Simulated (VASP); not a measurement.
A run of VASP 6.6.1:

File INCAR:

```
SYSTEM = LaTe
PREC = Accurate
ENCUT = 600
EDIFF = 1E-6
ISMEAR = -1
SIGMA = 0.05
LREAL = .FALSE.
LASPH = .TRUE.
NELM = 80
ALGO = Normal
ISIF = 3
LWAVE = .FALSE.
LCHARG = .FALSE.
GGA = OR
LUSE_VDW = .TRUE.
AGGAC = 0.0
IBRION = 2
NSW = 40
EDIFFG = -0.02
```

Contents of KPOINTS:

```
regular mesh
0
G
  7 7 7
  0 0 0
```

POSCAR

```
LaTe
1.0
    0.0000000000      3.2180000000      3.2180000000
    3.2180000000      0.0000000000      3.2180000000
    3.2180000000      3.2180000000      0.0000000000
La Te
1 1
Direct
    0.0000000000      0.0000000000      0.0000000000
    0.5000000000      0.5000000000      0.5000000000
```

Potentials or basis: VASP PAW PBE potentials, release 64 (La, Te).

Launch:

```console
$ cat potpaw_PBE.64/La/POTCAR potpaw_PBE.64/Te/POTCAR > POTCAR
$ mpirun -np 1 vasp_std > vasp.out
```

Hardware: 1 thread of Intel(R) Xeon(R) Platinum 8259CL CPU @ 2.50GHz (Skylake/Cascade Lake), on a shared host.

Task: How long does it take, and how much memory?

Result: Wall time 4.4 min on 1 thread of Intel(R) Xeon(R) Platinum 8259CL CPU @ 2.50GHz (Skylake/Cascade Lake) (shared host), peak memory 0.48 GiB. Counts: scf iterations 32, k points 20, ion steps 3.
